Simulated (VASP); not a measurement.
# LiAu6 (Fm-3m) in VASP: a series of runs

The runs below take LiAu6 through single point, with PBE.

Everything below comes from runs of VASP 6.6.1. Logs are shortened: lines on timing, memory, paths and dates and some standing lists are left out, and cuts for length are marked.

## (1) The cell of the first run

The structure is cubic, space group Fm-3m (No. 225). Conventional cell: a = 8.027 Å, b = 8.027 Å, c = 8.027 Å, α = 90.00°, β = 90.00°, γ = 90.00°. Within 3.7 Å of Li (site symmetry m-3m) lie 12 Au at 2.84 Å. Au (site symmetry mmm) has 2 Li at 2.84 Å and 8 Au at 2.84 Å within 3.7 Å.

The cell was built from a structure type or drawn by symmetry, and may not be a known phase.

## (2) Single point, PBE

INCAR reads:

```
PREC = Accurate ; ENCUT = 520
EDIFF = 1E-6 ; ISMEAR = 0
SIGMA = 0.1 ; LREAL = F
LASPH = T ; NELM = 100
ALGO = Normal ; ISIF = 2
LWAVE = F ; LCHARG = F
GGA = PE ; NBANDS = 44
```

KPOINTS reads:

```
Automatic mesh
0
Gamma
  4 4 4
```

POSCAR reads:

```
LiAu6
1.0
    0.0000000000      4.0135501961      4.0135501961
    4.0135501961      0.0000000000      4.0135501961
    4.0135501961      4.0135501961      0.0000000000
Li Au
1 6
Direct
    0.0000000000      0.0000000000      0.0000000000
    0.5000000000      0.5000000000      0.0000000000
    0.5000000000      0.0000000000      0.5000000000
    0.0000000000      0.0000000000      0.5000000000
    0.0000000000      0.5000000000      0.0000000000
    0.0000000000      0.5000000000      0.5000000000
    0.5000000000      0.0000000000      0.0000000000
```

Potentials or basis: VASP PAW PBE potentials, release 64 (Li_sv, Au).

Command:

```bash
cat potpaw_PBE.64/Li_sv/POTCAR potpaw_PBE.64/Au/POTCAR > POTCAR
mpirun -np 1 vasp_std > vasp.out
```

OUTCAR:

```text
PREC = Accurate
   ENCUT = 520
   EDIFF = 1E-6
   ISMEAR = 0
   LREAL = F
   LASPH = T
   NELM = 100
   ISIF = 2
   GGA = PE

 ion  position               nearest neighbor table
   1  0.000  0.000  0.000-   4 2.84   5 2.84   7 2.84   3 2.84   4 2.84   6 2.84   2 2.84   5 2.84
                             6 2.84   2 2.84   3 2.84   7 2.84
   2  0.500  0.500  0.000-   5 2.84   7 2.84   3 2.84   6 2.84   1 2.84   3 2.84   7 2.84   1 2.84
                             5 2.84   6 2.84
   3  0.500  0.000  0.500-   4 2.84   7 2.84   1 2.84   2 2.84   7 2.84   2 2.84   6 2.84   1 2.84
                             4 2.84   6 2.84
   4  0.000  0.000  0.500-   1 2.84   3 2.84   6 2.84   1 2.84   5 2.84   7 2.84   5 2.84   6 2.84
                             3 2.84   7 2.84
   5  0.000  0.500  0.000-   1 2.84   2 2.84   6 2.84   4 2.84   6 2.84   1 2.84   4 2.84   7 2.84
                             2 2.84   7 2.84
   6  0.000  0.500  0.500-   4 2.84   5 2.84   1 2.84   2 2.84   5 2.84   1 2.84   3 2.84   4 2.84
                             2 2.84   3 2.84
   7  0.500  0.000  0.000-   1 2.84   2 2.84   3 2.84   3 2.84   4 2.84   2 2.84   5 2.84   1 2.84
                             4 2.84   5 2.84

  LATTYP: Found a face centered cubic cell.
 ALAT       =     8.0271003922

  Lattice vectors:

 A1 = (   0.0000000000,   4.0135501961,   4.0135501961)
 A2 = (   4.0135501961,   0.0000000000,   4.0135501961)
 A3 = (   4.0135501961,   4.0135501961,   0.0000000000)

Analysis of symmetry for initial positions (statically):
=====================================================================
 Subroutine PRICEL returns:
 Original cell was already a primitive cell.

 Routine SETGRP: Setting up the symmetry group for a
 face centered cubic supercell.

 Subroutine GETGRP returns: Found 48 space group operations
 (whereof 48 operations were pure point group operations)
 out of a pool of 48 trial point group operations.

The static configuration has the point symmetry O_h .

Analysis of symmetry for dynamics (positions and initial velocities):
=====================================================================
 Subroutine PRICEL returns:
 Original cell was already a primitive cell.

 Routine SETGRP: Setting up the symmetry group for a
 face centered cubic supercell.

 Subroutine GETGRP returns: Found 48 space group operations
 (whereof 48 operations were pure point group operations)
 out of a pool of 48 trial point group operations.

The dynamic configuration has the point symmetry O_h .

 Subroutine INISYM returns: Found 48 space group operations
 (whereof 48 operations are pure point group operations),
 and found     1 'primitive' translations

----------------------------------------------------------------------------------------

                                     Primitive cell

  volume of cell :     129.3052

  direct lattice vectors                    reciprocal lattice vectors
     0.000000000  4.013550196  4.013550196    -0.124577986  0.124577986  0.124577986
     4.013550196  0.000000000  4.013550196     0.124577986 -0.124577986  0.124577986
     4.013550196  4.013550196  0.000000000     0.124577986  0.124577986 -0.124577986

  length of vectors
     5.676017121  5.676017121  5.676017121     0.215775401  0.215775401  0.215775401

  position of ions in fractional coordinates (direct lattice)
     0.000000000  0.000000000  0.000000000
     0.500000000  0.500000000  0.000000000
     0.500000000  0.000000000  0.500000000
     0.000000000  0.000000000  0.500000000
     0.000000000  0.500000000  0.000000000
     0.000000000  0.500000000  0.500000000
     0.500000000  0.000000000  0.000000000

  ion indices of the primitive-cell ions
   primitive index   ion index
                 1           1
                 2           2
                 3           3
                 4           4
                 5           5
                 6           6
                 7           7

----------------------------------------------------------------------------------------

 KPOINTS: Automatic mesh

Automatic generation of k-mesh.
 Grid dimensions read from file:
 generate k-points for:    4    4    4

 Generating k-lattice:

  Cartesian coordinates                     Fractional coordinates (reciprocal lattice)
    -0.031144496  0.031144496  0.031144496     0.250000000  0.000000000  0.000000000
     0.031144496 -0.031144496  0.031144496     0.000000000  0.250000000  0.000000000
     0.031144496  0.031144496 -0.031144496     0.000000000  0.000000000  0.250000000

  Length of vectors
     0.053943850  0.053943850  0.053943850

  Shift w.r.t. Gamma in fractional coordinates (k-lattice)
     0.000000000  0.000000000  0.000000000

 Subroutine IBZKPT returns following result:
 ===========================================

 Found      8 irreducible k-points:

 Following reciprocal coordinates:
            Coordinates               Weight
  0.000000  0.000000  0.000000      1.000000
  0.250000  0.000000  0.000000      8.000000
  0.500000  0.000000  0.000000      4.000000
  0.250000  0.250000  0.000000      6.000000
  0.500000  0.250000  0.000000     24.000000
 -0.250000  0.250000  0.000000     12.000000
  0.500000  0.500000  0.000000      3.000000
 -0.250000  0.500000  0.250000      6.000000
   k-points           NKPTS =      8   k-points in BZ     NKDIM =      8   number of bands    NBANDS=     44
   number of dos      NEDOS =    301   number of ions     NIONS =      7
   total plane-waves  NPLWV =  74088
   dimension x,y,z NGX =    42 NGY =   42 NGZ =   42
   dimension x,y,z NGXF=    84 NGYF=   84 NGZF=   84
   ions per type =               1   6
   NGX,Y,Z   is equivalent  to a cutoff of  12.30, 12.30, 12.30 a.u.
   NGXF,Y,Z  is equivalent  to a cutoff of  24.60, 24.60, 24.60 a.u.
 SYSTEM =  unknown system
   PREC   = accura    normal or accurate (medium, high low for compatibility)
   ISTART =      0    job   : 0-new  1-cont  2-samecut
   ICHARG =      2    charge: 1-file 2-atom 10-const
   ISPIN  =      1    spin polarized calculation?
   LNONCOLLINEAR =      F non collinear calculations
   LSORBIT =      F    spin-orbit coupling
   LASPH  =      T    aspherical Exc in radial PAW
   ENCUT  =  520.0 eV  38.22 Ry    6.18 a.u.  10.55 10.55 10.55*2*pi/ulx,y,z
   NELM   =    100;   NELMIN=  2; NELMDL= -5     # of ELM steps
   EDIFF  = 0.1E-05   stopping-criterion for ELM
   LREAL  =      F    real-space projection
   EDIFFG = 0.1E-04   stopping-criterion for IOM
   NSW    =      0    number of steps for IOM
   IBRION =     -1    ionic relax: 0-MD 1-quasi-New 2-CG
   NFREE  =      0    steps in history (QN), initial steepest desc. (CG)
   ISIF   =      2    stress and relaxation
   ISYM   =      2    0-nonsym 1-usesym 2-fastsym
   POTIM  = 0.5000    time-step for ionic-motion
   TEBEG  =    0.0;   TEEND  =   0.0 temperature during run
   PSTRESS=    0.0 pullay stress
   NELECT =      69.0000    total number of electrons
   NUPDOWN=      -1.0000    fix difference up-down
   EMIN   =  10.00;   EMAX   =-10.00  energy-range for DOS
   EFERMI =   0.00;   METHOD = LEGACY
   ISMEAR =     0;   SIGMA  =   0.10  broadening in eV -4-tet -1-fermi 0-gaus
   EFERMI_NEDOS =   21; number of points for ismear=-14 and -15
   IALGO  =     38    algorithm
   IMIX   =      4    mixing-type and parameters
     AMIX     =   0.40;   BMIX     =  1.00
     AMIX_MAG =   1.60;   BMIX_MAG =  1.00
  volume/ion in A,a.u.               =      18.47       124.66
  Fermi-wavevector in a.u.,A,eV,Ry     =   1.327861  2.509293 23.989981  1.763214
  Thomas-Fermi vector in A             =   2.457141
   LORBIT       =      0    0 simple, 1 ext, 2 COOP (PROOUT), +10 PAW based schemes
   GGA     = PE    functional components
   LHFCALC =     F    Hartree Fock is set to
   AEXX    =    0.0000 exact exchange contribution
   IVDW    =     0    specifies the selected vdW correction
   LEPSILON=     F    determine dielectric tensor
   LRPA    =     F    only Hartree local field effects (RPA)
 non-spin polarized calculation
 Gauss-broadening in eV      SIGMA  =   0.10
  energy-cutoff  :      520.00
  volume of cell :      129.31
 maximum number of plane-waves:      3511
   NGX = 21   NGY = 21   NGZ = 21

 number of electron      68.9999986 magnetization

 Free energy of the ion-electron system (eV)
  ---------------------------------------------------
  ext. energy  EPLUGINS =         0.00000000
  ---------------------------------------------------
  free energy    TOTEN  =       -22.39309523 eV

  energy without entropy =      -22.36986873  energy(sigma->0) =      -22.38148198

 E-fermi :   7.2970     XC(G=0): -11.4347

 val. band max:        7.2750836422   @ k =  -0.2500   0.2500   0.0000
 cond. band min:       7.3400736202   @ k =   0.2500   0.2500   0.0000
 fundamental gap:      0.0649899780
 Fermi energy:         7.2969619949

 k-point     1 :       0.0000    0.0000    0.0000
  band No.  band energies     occupation
      1     -38.8013      2.00000
      2      -1.7926      2.00000
      3       0.4431      2.00000
      4       0.4431      2.00000
      5       0.4431      2.00000
      6       0.4615      2.00000
[... 36 lines left out ...]
     43      12.8864      0.00000
     44      12.8864      0.00000

 k-point     2 :       0.2500    0.0000    0.0000
  band No.  band energies     occupation
      1     -38.8012      2.00000
      2      -1.3052      2.00000
      3       0.3238      2.00000
      4       0.7641      2.00000
      5       0.8510      2.00000
      6       0.8510      2.00000
[... 36 lines left out ...]
     43      14.5840      0.00000
     44      14.5840      0.00000

 k-point     3 :       0.5000    0.0000    0.0000
  band No.  band energies     occupation
      1     -38.8011      2.00000
      2      -0.2852      2.00000
      3      -0.2062      2.00000
      4       1.3804      2.00000
      5       1.3804      2.00000
      6       1.4641      2.00000
[... 224 lines left out ...]
     43      15.0366      0.00000
     44      15.4932      0.00000

 k-point     8 :      -0.2500    0.5000    0.2500
  band No.  band energies     occupation
      1     -38.8010      2.00000
      2       0.3783      2.00000
      3       0.3783      2.00000
      4       1.3520      2.00000
      5       1.4101      2.00000
      6       1.5387      2.00000
[... 36 lines left out ...]
     43      14.7336      0.00000
     44      15.4976      0.00000

------------------------ aborting loop because EDIFF is reached ----------------------------------------

  FORCE on cell =-STRESS in cart. coord.  units (eV):
  Direction    XX          YY          ZZ          XY          YZ          ZX
  --------------------------------------------------------------------------------------
  -------------------------------------------------------------------------------------
  Total       -0.1026097     -0.1026097     -0.1026097     -0.0000000      0.0000000      0.0000000
  in kB       -1.2714026     -1.2714026     -1.2714026     -0.0000000      0.0000000      0.0000000
  external PRESSURE =      -1.2714026 kB  Pullay stress =       0.0000000 kB

 VOLUME and BASIS-vectors are now :
 -----------------------------------------------------------------------------
  energy-cutoff  :      520.00
  volume of cell :      129.31
      direct lattice vectors                 reciprocal lattice vectors
     0.000000000  4.013550196  4.013550196    -0.124577986  0.124577986  0.124577986
     4.013550196  0.000000000  4.013550196     0.124577986 -0.124577986  0.124577986
     4.013550196  4.013550196  0.000000000     0.124577986  0.124577986 -0.124577986

 POSITION                                       TOTAL-FORCE (eV/Angst)
 -----------------------------------------------------------------------------------
      0.00000      0.00000      0.00000        -0.000000     -0.000000     -0.000000
      2.00678      2.00678      4.01355         0.000000     -0.000000      0.000000
      2.00678      4.01355      2.00678        -0.000000      0.000000      0.000000
      2.00678      2.00678      0.00000        -0.000000     -0.000000     -0.000000
      2.00678      0.00000      2.00678        -0.000000      0.000000     -0.000000
      4.01355      2.00678      2.00678        -0.000000      0.000000      0.000000
      0.00000      2.00678      2.00678        -0.000000     -0.000000     -0.000000
 -----------------------------------------------------------------------------------
    total drift:                               -0.000000     -0.000000      0.000000

  FREE ENERGIE OF THE ION-ELECTRON SYSTEM (eV)
  ---------------------------------------------------
  free  energy   TOTEN  =       -22.3930952255 eV

  energy  without entropy=      -22.3698687276  energy(sigma->0) =      -22.38148198
```

Wall time 25 s (1 thread of AMD EPYC 9R45 (Zen 5), shared host); peak memory 0.23 GiB.

Results:

```yaml
Free_energy: -22.3931 eV
Band_gap_on_the_k_mesh: zero (an odd number of electrons rules out a gap without spin polarisation)
```

Levels at points of the mesh, in eV from the Fermi level:
```tsv
k point	band 32	band 33	band 34	band 35	band 36	band 37
(0.00, 0.00, 0.00)	-1.64	-1.00	-0.18	-0.18	-0.18	2.11
(0.50, 0.00, 0.00)	-1.89	-1.84	0.94	0.94	1.03	1.41
(0.50, 0.50, 0.00)	-2.83	-2.64	-1.64	0.06	0.06	0.39
```

Caveat: the cutoff is under 1.25 times the usual one of these potentials, so pressure, stress and relaxed cells hold a basis-set (Pulay) error; spin-orbit coupling is left out, which moves the levels of the heavy elements.

## (3) Single point, PBE

This run uses another cell than the first one, of 18.56 Å³/atom.

INCAR reads:

```
ALGO = Fast
EDIFF = 1E-6
ENCUT = 520
GGA = PE
ISIF = 2
ISMEAR = 0
LASPH = True
LCHARG = False
LREAL = False
LWAVE = False
NBANDS = 44
NELM = 100
PREC = Accurate
SIGMA = 0.1
```

KPOINTS reads:

```
k-points
0
Gamma
  4 4 4
```

POSCAR reads:

```
LiAu6
1.0
    0.0000000000      4.0198630794      4.0198630794
    4.0198630794      0.0000000000      4.0198630794
    4.0198630794      4.0198630794      0.0000000000
Li Au
1 6
Direct
    0.0000000000      1.0000000000      0.0000000000
    0.5000000000      0.5000000000      1.0000000000
    0.5000000000      0.0000000000      0.5000000000
    0.0000000000      1.0000000000      0.5000000000
    0.0000000000      0.5000000000      1.0000000000
    0.0000000000      0.5000000000      0.5000000000
    0.5000000000      0.0000000000      1.0000000000
```

Potentials or basis: VASP PAW PBE potentials, release 64 (Li_sv, Au).

Command:

```bash
cat potpaw_PBE.64/Li_sv/POTCAR potpaw_PBE.64/Au/POTCAR > POTCAR
mpirun -np 1 vasp_std > vasp.out
```

OUTCAR:

```text
EDIFF = 1E-6
   ENCUT = 520
   GGA = PE
   ISIF = 2
   ISMEAR = 0
   LASPH = True
   LREAL = False
   NELM = 100
   PREC = Accurate

 ion  position               nearest neighbor table
   1  0.000  0.000  0.000-   4 2.84   5 2.84   7 2.84   3 2.84   4 2.84   6 2.84   2 2.84   5 2.84
                             6 2.84   2 2.84   3 2.84   7 2.84
   2  0.500  0.500  0.000-   5 2.84   7 2.84   3 2.84   6 2.84   1 2.84   3 2.84   7 2.84   1 2.84
                             5 2.84   6 2.84
   3  0.500  0.000  0.500-   4 2.84   7 2.84   1 2.84   2 2.84   7 2.84   2 2.84   6 2.84   1 2.84
[... 576 lines left out ...]
  Total       -0.5001057     -0.5001057     -0.5001057     -0.0000000      0.0000000      0.0000000
  in kB       -6.1674925     -6.1674925     -6.1674925     -0.0000000      0.0000000      0.0000000
  external PRESSURE =      -6.1674925 kB  Pullay stress =       0.0000000 kB

 VOLUME and BASIS-vectors are now :
 -----------------------------------------------------------------------------
  energy-cutoff  :      520.00
  volume of cell :      129.92
      direct lattice vectors                 reciprocal lattice vectors
     0.000000000  4.019863079  4.019863079    -0.124382346  0.124382346  0.124382346
     4.019863079  0.000000000  4.019863079     0.124382346 -0.124382346  0.124382346
     4.019863079  4.019863079  0.000000000     0.124382346  0.124382346 -0.124382346

 POSITION                                       TOTAL-FORCE (eV/Angst)
 -----------------------------------------------------------------------------------
      0.00000      0.00000      0.00000         0.000000      0.000000     -0.000000
      2.00993      2.00993      4.01986         0.000000      0.000000     -0.000000
      2.00993      4.01986      2.00993         0.000000      0.000000      0.000000
      2.00993      2.00993      0.00000         0.000000     -0.000000     -0.000000
      2.00993      0.00000      2.00993        -0.000000      0.000000     -0.000000
      4.01986      2.00993      2.00993         0.000000      0.000000     -0.000000
      0.00000      2.00993      2.00993        -0.000000      0.000000     -0.000000
 -----------------------------------------------------------------------------------
    total drift:                               -0.000000     -0.000000      0.000000

  FREE ENERGIE OF THE ION-ELECTRON SYSTEM (eV)
  ---------------------------------------------------
  free  energy   TOTEN  =       -22.3919709112 eV

  energy  without entropy=      -22.3678405703  energy(sigma->0) =      -22.37990574
```

OSZICAR:

```text
N       E                     dE             d eps       ncg     rms          rms(c)
DAV:   1     0.454653937237E+03    0.45465E+03   -0.34297E+04   704   0.151E+03
DAV:   2    -0.806691388041E+01   -0.46272E+03   -0.44377E+03   772   0.335E+02
DAV:   3    -0.244482519214E+02   -0.16381E+02   -0.16131E+02   912   0.570E+01
[... 11 lines left out ...]
RMM:  15    -0.223919617989E+02   -0.12999E-04   -0.10035E-04   809   0.251E-02    0.186E-02
RMM:  16    -0.223919671902E+02   -0.53914E-05   -0.43687E-05   800   0.175E-02    0.170E-02
RMM:  17    -0.223919694316E+02   -0.22414E-05   -0.20221E-05   869   0.140E-02    0.868E-03
RMM:  18    -0.223919704385E+02   -0.10069E-05   -0.79252E-06   714   0.100E-02    0.315E-03
RMM:  19    -0.223919709112E+02   -0.47267E-06   -0.50671E-06   643   0.865E-03
   1 F= -.22391971E+02 E0= -.22379906E+02  d E =-.241303E-01
```

It took 39 s on 1 thread of AMD EPYC 9R45 (Zen 5), shared host; peak memory 0.23 GiB.

Results:

- Free energy: -22.3920 eV
- Band gap on the k mesh: zero (an odd number of electrons rules out a gap without spin polarisation)

Levels at points of the mesh, in eV from the Fermi level:
```csv
k point,band 32,band 33,band 34,band 35,band 36,band 37
"(0.00, 0.00, 0.00)",-1.64,-0.98,-0.16,-0.16,-0.16,2.12
"(0.50, 0.00, 0.00)",-1.89,-1.84,0.93,0.93,1.03,1.40
"(0.50, 0.50, 0.00)",-2.82,-2.63,-1.64,0.05,0.05,0.39
```

Caveat: the cutoff is under 1.25 times the usual one of these potentials, so pressure, stress and relaxed cells hold a basis-set (Pulay) error; spin-orbit coupling is left out, which moves the levels of the heavy elements.

(Continued in part 2 of 2.)
